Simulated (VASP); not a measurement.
# FeRu (P-6m2) in VASP: a series of runs

The runs below take FeRu through single point, with PBEsol.

All numbers are computed with VASP 6.6.1; they aren't measurements. Logs are shortened: lines on timing, memory, paths and dates and some standing lists are left out, and cuts for length are marked.

## Step 1: The cell of the first run

Symmetry: P-6m2, No. 187, hexagonal system. Conventional cell: a = 2.564 Å, b = 2.564 Å, c = 4.070 Å, α = 90.00°, β = 90.00°, γ = 120.00°. Fe (site symmetry -6m2) has 6 Ru at 2.52 Å and 6 Fe at 2.56 Å as nearest neighbours. Around Ru (site symmetry -6m2) lie 6 Fe at 2.52 Å and 6 Ru at 2.56 Å.

The cell comes from a database or a generator and needn't be the stable form of this composition.

## Step 2: Single point, PBEsol (strain -0.030 along x and y, +0.000 along z, atoms carried along)

INCAR reads:

```
SYSTEM = FeRu
PREC     = Accurate       ! precision mode
ENCUT    = 520            ! plane-wave cutoff, eV
EDIFF    = 1E-6           ! SCF threshold, eV
ISMEAR   = 0              ! smearing method
SIGMA    = 0.15           ! smearing width, eV
LREAL    = .FALSE.        ! projectors in reciprocal space
LASPH    = .TRUE.         ! aspherical terms in the spheres
NELM     = 80             ! most SCF steps
ALGO     = Fast           ! electronic algorithm
ISIF     = 2              ! what is computed and relaxed
LWAVE    = .FALSE.        ! write WAVECAR
LCHARG   = .FALSE.        ! write CHGCAR
GGA      = PS             ! functional
NBANDS   = 18             ! bands
```

KPOINTS reads:

```
regular mesh
0
G
  21 21 12
  0 0 0
```

POSCAR reads:

```
FeRu
1.0
    2.5635173779      0.0000000000      0.0000000000
   -1.2817586889      2.2200711723      0.0000000000
    0.0000000000      0.0000000000      4.0702270000
Fe Ru
1 1
Direct
    0.0000000000      0.0000000000      0.5000000000
    0.6666666667      0.3333333333      0.0000000000
```

Potentials or basis: VASP PAW PBE potentials, release 64 (Fe, Ru_pv).

The run is started by

```sh
cat potpaw_PBE.64/Fe/POTCAR potpaw_PBE.64/Ru_pv/POTCAR > POTCAR
mpirun -np 1 vasp_std > vasp.out
```

OUTCAR:

```text
SYSTEM = FeRu
   PREC = Accurate
   ENCUT = 520
   EDIFF = 1E-6
   ISMEAR = 0
   LREAL = .FALSE.
   LASPH = .TRUE.
   NELM = 80
   ISIF = 2
   GGA = PS

 ion  position               nearest neighbor table
   1  0.000  0.000  0.500-   2 2.52   2 2.52   2 2.52   2 2.52   2 2.52   2 2.52
   2  0.667  0.333  0.000-   1 2.52   1 2.52   1 2.52   1 2.52   1 2.52   1 2.52

  LATTYP: Found a hexagonal cell.
 ALAT       =     2.5635173779
 C/A-ratio  =     1.5877508907

  Lattice vectors:

 A1 = (   2.5635173779,   0.0000000000,   0.0000000000)
 A2 = (  -1.2817586889,   2.2200711723,   0.0000000000)
 A3 = (   0.0000000000,   0.0000000000,   4.0702270000)

Analysis of symmetry for initial positions (statically):
=====================================================================
 Subroutine PRICEL returns:
 Original cell was already a primitive cell.

 Routine SETGRP: Setting up the symmetry group for a
 hexagonal supercell.

 Subroutine GETGRP returns: Found 12 space group operations
 (whereof 12 operations were pure point group operations)
 out of a pool of 24 trial point group operations.

The static configuration has the point symmetry D_3h.

Analysis of symmetry for dynamics (positions and initial velocities):
=====================================================================
 Subroutine PRICEL returns:
 Original cell was already a primitive cell.

 Routine SETGRP: Setting up the symmetry group for a
 hexagonal supercell.

 Subroutine GETGRP returns: Found 12 space group operations
 (whereof 12 operations were pure point group operations)
 out of a pool of 24 trial point group operations.

The dynamic configuration has the point symmetry D_3h.

 Subroutine INISYM returns: Found 12 space group operations
 (whereof 12 operations are pure point group operations),
 and found     1 'primitive' translations

----------------------------------------------------------------------------------------

                                     Primitive cell

  volume of cell :      23.1644

  direct lattice vectors                    reciprocal lattice vectors
     2.563517378  0.000000000  0.000000000     0.390089027  0.225218005  0.000000000
    -1.281758689  2.220071172  0.000000000     0.000000000  0.450436010  0.000000000
     0.000000000  0.000000000  4.070227000     0.000000000  0.000000000  0.245686543

  length of vectors
     2.563517378  2.563517378  4.070227000     0.450436010  0.450436010  0.245686543

  position of ions in fractional coordinates (direct lattice)
     0.000000000  0.000000000  0.500000000
     0.666666667  0.333333333  0.000000000

[... 73 lines left out ...]
   LASPH  =      T    aspherical Exc in radial PAW
   ENCUT  =  520.0 eV  38.22 Ry    6.18 a.u.   4.77  4.77  7.57*2*pi/ulx,y,z
   NELM   =     80;   NELMIN=  2; NELMDL= -5     # of ELM steps
   EDIFF  = 0.1E-05   stopping-criterion for ELM
   LREAL  =      F    real-space projection
   EDIFFG = 0.1E-04   stopping-criterion for IOM
   NSW    =      0    number of steps for IOM
   IBRION =     -1    ionic relax: 0-MD 1-quasi-New 2-CG
   NFREE  =      0    steps in history (QN), initial steepest desc. (CG)
   ISIF   =      2    stress and relaxation
   ISYM   =      2    0-nonsym 1-usesym 2-fastsym
   POTIM  = 0.5000    time-step for ionic-motion
   TEBEG  =    0.0;   TEEND  =   0.0 temperature during run
   PSTRESS=    0.0 pullay stress
   NELECT =      22.0000    total number of electrons
   NUPDOWN=      -1.0000    fix difference up-down
   EMIN   =  10.00;   EMAX   =-10.00  energy-range for DOS
   EFERMI =   0.00;   METHOD = LEGACY
   ISMEAR =     0;   SIGMA  =   0.15  broadening in eV -4-tet -1-fermi 0-gaus
   EFERMI_NEDOS =   21; number of points for ismear=-14 and -15
   IALGO  =     68    algorithm
   IMIX   =      4    mixing-type and parameters
     AMIX     =   0.40;   BMIX     =  1.00
     AMIX_MAG =   1.60;   BMIX_MAG =  1.00
  volume/ion in A,a.u.               =      11.58        78.16
  Fermi-wavevector in a.u.,A,eV,Ry     =   1.609194  3.040936 35.232368  2.589506
  Thomas-Fermi vector in A             =   2.704943
   LORBIT       =      0    0 simple, 1 ext, 2 COOP (PROOUT), +10 PAW based schemes
   GGA     = PS    functional components
   LHFCALC =     F    Hartree Fock is set to
   AEXX    =    0.0000 exact exchange contribution
   IVDW    =     0    specifies the selected vdW correction
   LEPSILON=     F    determine dielectric tensor
   LRPA    =     F    only Hartree local field effects (RPA)
 non-spin polarized calculation
 RMM-DIIS sequential band-by-band and
 Gauss-broadening in eV      SIGMA  =   0.15
  energy-cutoff  :      520.00
  volume of cell :       23.16
 maximum number of plane-waves:       640
 NGX is ok and might be reduce to    20
   NGX =  9   NGY =  9   NGZ = 15

 number of electron      22.0000008 magnetization

 Free energy of the ion-electron system (eV)
  ---------------------------------------------------
  ext. energy  EPLUGINS =         0.00000000
  ---------------------------------------------------
  free energy    TOTEN  =       -18.92137955 eV

  energy without entropy =      -18.89518333  energy(sigma->0) =      -18.90828144

 E-fermi :  10.5778     XC(G=0): -14.2808

 val. band max:       10.5769290928   @ k =   0.2381   0.0476   0.1667
 cond. band min:      10.5817849641   @ k =   0.1429   0.0476   0.3333
 fundamental gap:      0.0048558713
 Fermi energy:        10.5777859515

 k-point     1 :       0.0000    0.0000    0.0000
  band No.  band energies     occupation
      1     -32.5714      2.00000
      2     -31.9259      2.00000
      3     -31.9259      2.00000
      4       1.9568      2.00000
      5       4.4252      2.00000
      6       7.9383      2.00000
[... 481 lines left out ...]
      5       5.5855      2.00000
      6       6.7672      2.00000
[... 10 lines left out ...]
     17      20.7599      0.00000
     18      24.9377      0.00000

 [... further k-points ...]
[... 5 lines left out ...]
  --------------------------------------------------------------------------------------
  -------------------------------------------------------------------------------------
  Total        1.3892700      1.3892700     -0.5550359      0.0000000      0.0000000      0.0000000
  in kB       96.0893923     96.0893923    -38.3892719      0.0000000      0.0000000      0.0000000
  external PRESSURE =      51.2631709 kB  Pullay stress =       0.0000000 kB

 VOLUME and BASIS-vectors are now :
 -----------------------------------------------------------------------------
  energy-cutoff  :      520.00
  volume of cell :       23.16
      direct lattice vectors                 reciprocal lattice vectors
     2.563517378  0.000000000  0.000000000     0.390089027  0.225218005  0.000000000
    -1.281758689  2.220071172  0.000000000     0.000000000  0.450436010  0.000000000
     0.000000000  0.000000000  4.070227000     0.000000000  0.000000000  0.245686543

 POSITION                                       TOTAL-FORCE (eV/Angst)
 -----------------------------------------------------------------------------------
      0.00000      0.00000      2.03511         0.000000      0.000000      0.000000
      1.28176      0.74002      0.00000         0.000000      0.000000      0.000000
 -----------------------------------------------------------------------------------
    total drift:                               -0.000000      0.000000      0.000000

  FREE ENERGIE OF THE ION-ELECTRON SYSTEM (eV)
  ---------------------------------------------------
  free  energy   TOTEN  =       -18.9213795491 eV

  energy  without entropy=      -18.8951833308  energy(sigma->0) =      -18.90828144
```

OSZICAR:

```text
N       E                     dE             d eps       ncg     rms          rms(c)
DAV:   1     0.166234037027E+03    0.16623E+03   -0.12519E+04 12328   0.152E+03
DAV:   2    -0.172215454730E+02   -0.18346E+03   -0.17672E+03 12174   0.362E+02
DAV:   3    -0.216788295246E+02   -0.44573E+01   -0.44108E+01 13532   0.687E+01
DAV:   4    -0.217450925848E+02   -0.66263E-01   -0.66060E-01 15750   0.720E+00
DAV:   5    -0.217469392866E+02   -0.18467E-02   -0.18323E-02 15322   0.118E+00    0.225E+01
RMM:   6    -0.316865170896E+02   -0.99396E+01   -0.24903E+01 13522   0.584E+01    0.389E+01
RMM:   7    -0.189701297610E+02    0.12716E+02   -0.53925E+00 12867   0.274E+01    0.524E+00
RMM:   8    -0.189316787115E+02    0.38451E-01   -0.57607E-01 13512   0.642E+00    0.177E+00
RMM:   9    -0.189787768348E+02   -0.47098E-01   -0.19615E-01 13837   0.584E+00    0.297E+00
RMM:  10    -0.189219937703E+02    0.56783E-01   -0.34945E-02 14836   0.234E+00    0.681E-01
RMM:  11    -0.189223643721E+02   -0.37060E-03   -0.48981E-03 14759   0.530E-01    0.594E-01
RMM:  12    -0.189213793683E+02    0.98500E-03   -0.10865E-03 14269   0.275E-01    0.139E-01
RMM:  13    -0.189215111654E+02   -0.13180E-03   -0.28241E-04 14977   0.154E-01    0.163E-01
RMM:  14    -0.189213972922E+02    0.11387E-03   -0.10734E-04 14793   0.952E-02    0.686E-02
RMM:  15    -0.189213852747E+02    0.12018E-04   -0.43420E-05 14980   0.471E-02    0.320E-02
RMM:  16    -0.189213793746E+02    0.59001E-05   -0.13259E-05 13585   0.365E-02    0.387E-03
RMM:  17    -0.189213795491E+02   -0.17451E-06   -0.43549E-06 12522   0.136E-02
   1 F= -.18921380E+02 E0= -.18908281E+02  d E =-.261962E-01
```

It took 1.7 min on 1 thread of Intel Xeon Platinum 8375C at 2.90GHz (Ice Lake), shared host; peak memory 0.25 GiB.

What came out:

```yaml
Free_energy: -18.9214 eV
Pressure: 5.1 GPa
Band_gap_on_the_k_mesh: none (metal or under the smearing width)
```

Levels at points of the mesh, in eV from the Fermi level:
| k point | band 9 | band 10 | band 11 | band 12 | band 13 | band 14 |
| --- | --- | --- | --- | --- | --- | --- |
| (0.00, 0.00, 0.00) | -1.26 | -1.26 | -1.04 | -1.04 | 0.88 | 1.11 |
| (0.00, 0.00, 0.50) | -1.97 | -1.81 | -1.81 | 0.15 | 0.15 | 0.87 |

Caveat: the PAW data sets were made with another functional, which shifts forces and pressure a little. Spin polarisation is off, so any magnetic state and its effect on volume and gap are missing.

## Step 3: Single point, PBEsol (strain -0.015 along x and y, -0.030 along z, atoms carried along)

INCAR reads:

```
SYSTEM = FeRu
PREC = Accurate
ENCUT = 520
EDIFF = 1E-6
ISMEAR = 0
SIGMA = 0.15
LREAL = .False.
LASPH = .True.
NELM = 80
ALGO = Fast
ISIF = 2
LWAVE = .False.
LCHARG = .False.
GGA = PS
NBANDS = 18
```

KPOINTS reads:

```
regular mesh
0
Gamma
  21 21 12
  0 0 0
```

POSCAR reads:

```
FeRu
1.0
    2.6031593992      0.0000000000      0.0000000000
   -1.3015796996      2.2544021698      0.0000000000
    0.0000000000      0.0000000000      3.9481201900
Fe Ru
1 1
Direct
    0.0000000000      0.0000000000      0.5000000000
    0.6666666667      0.3333333333      0.0000000000
```

Potentials or basis: VASP PAW PBE potentials, release 64 (Fe, Ru_pv).

The run is started by

```sh
cat potpaw_PBE.64/Fe/POTCAR potpaw_PBE.64/Ru_pv/POTCAR > POTCAR
mpirun -np 1 vasp_std > vasp.out
```

It took 95 s on 1 thread of Intel Xeon Platinum 8375C at 2.90GHz (Ice Lake), shared host; peak memory 0.25 GiB.

It converged, with:

```
Free energy            : -18.9326 eV
Pressure               : 5.2 GPa
Band gap on the k mesh : none (metal or under the smearing width)
```

Stress tensor (GPa, compression positive):
```
 2.38  0.00  0.00
 0.00  2.38  0.00
 0.00  0.00 10.72
```

Levels at points of the mesh, in eV from the Fermi level:
```csv
k point,band 8,band 9,band 10,band 11,band 12,band 13,band 14,band 15
"(0.00, 0.00, 0.00)",-1.55,-1.32,-1.32,-1.26,-1.26,1.09,1.09,1.46
"(0.00, 0.00, 0.50)",-2.78,-2.00,-2.00,-1.85,0.19,0.19,0.88,0.88
```

Caveat: the PAW data sets were made with another functional, which shifts forces and pressure a little. Spin polarisation is off, so any magnetic state and its effect on volume and gap are missing.

## Step 4: Single point, PBEsol (strain -0.030 along x and y, +0.015 along z, atoms carried along)

INCAR reads:

```
ALGO     = Fast           # electronic algorithm
EDIFF    = 1E-6           # SCF threshold, eV
ENCUT    = 520            # plane-wave cutoff, eV
GGA      = PS             # functional
ISIF     = 2              # what is computed and relaxed
ISMEAR   = 0              # smearing method
LASPH    = T              # aspherical terms in the spheres
LCHARG   = F              # write CHGCAR
LREAL    = F              # projectors in reciprocal space
LWAVE    = F              # write WAVECAR
NBANDS   = 18             # bands
NELM     = 60             # most SCF steps
PREC     = Accurate       # precision mode
SIGMA    = 0.15           # smearing width, eV
```

KPOINTS reads:

```
k-points
0
Gamma
  21 21 12
```

POSCAR reads:

```
FeRu
1.0
    2.5635173779      0.0000000000      0.0000000000
   -1.2817586889      2.2200711723      0.0000000000
    0.0000000000      0.0000000000      4.1312804050
Fe Ru
1 1
Direct
    0.0000000000      0.0000000000      0.5000000000
    0.6666666667      0.3333333333      0.0000000000
```

The run is started by

```sh
cat potpaw_PBE.64/Fe/POTCAR potpaw_PBE.64/Ru_pv/POTCAR > POTCAR
mpirun -np 1 vasp_std > vasp.out
```

Run time: 98 s. Hardware: 1 thread of Intel Xeon Platinum 8375C at 2.90GHz (Ice Lake), shared host; peak memory 0.26 GiB.

Results (log left out):

```yaml
Free_energy: -18.9033 eV
Pressure: 0.4 GPa
Band_gap_on_the_k_mesh: none (metal or under the smearing width)
```

Stress tensor (GPa, compression positive):
```
  7.02   0.00   0.00
  0.00   7.02   0.00
  0.00   0.00 -12.81
```

Levels at points of the mesh, in eV from the Fermi level:
```tsv
k point	band 7	band 8	band 9	band 10	band 11	band 12	band 13	band 14	band 15	band 16
(0.00, 0.00, 0.00)	-2.59	-1.91	-1.23	-1.23	-0.92	-0.92	0.69	1.09	1.09	9.50
(0.00, 0.00, 0.50)	-2.82	-2.82	-1.96	-1.71	-1.71	0.15	0.15	0.85	0.85	10.17
```

Caveat: the PAW data sets were made with another functional, which shifts forces and pressure a little. Spin polarisation is off, so any magnetic state and its effect on volume and gap are missing.

## Step 5: Summary

| cell | gap on the mesh (eV) | pressure (GPa) |
| --- | --- | --- |
| strain -0.030 along x and y, +0.000 along z, atoms carried along | none | 5.1 |
| strain -0.015 along x and y, -0.030 along z, atoms carried along | none | 5.2 |
| strain -0.030 along x and y, +0.015 along z, atoms carried along | none | 0.4 |

Alike in all rows: task single point; level PBEsol; potentials or basis VASP PAW PBE potentials, release 64 (Fe, Ru_pv); no spin polarisation; k mesh 21 × 21 × 12; cutoff (eV) 520; smearing gaussian 0.15 eV.

Caveats: the PAW data sets were made with another functional, which shifts forces and pressure a little.

Absolute energies hang on the potentials; compare differences alone.
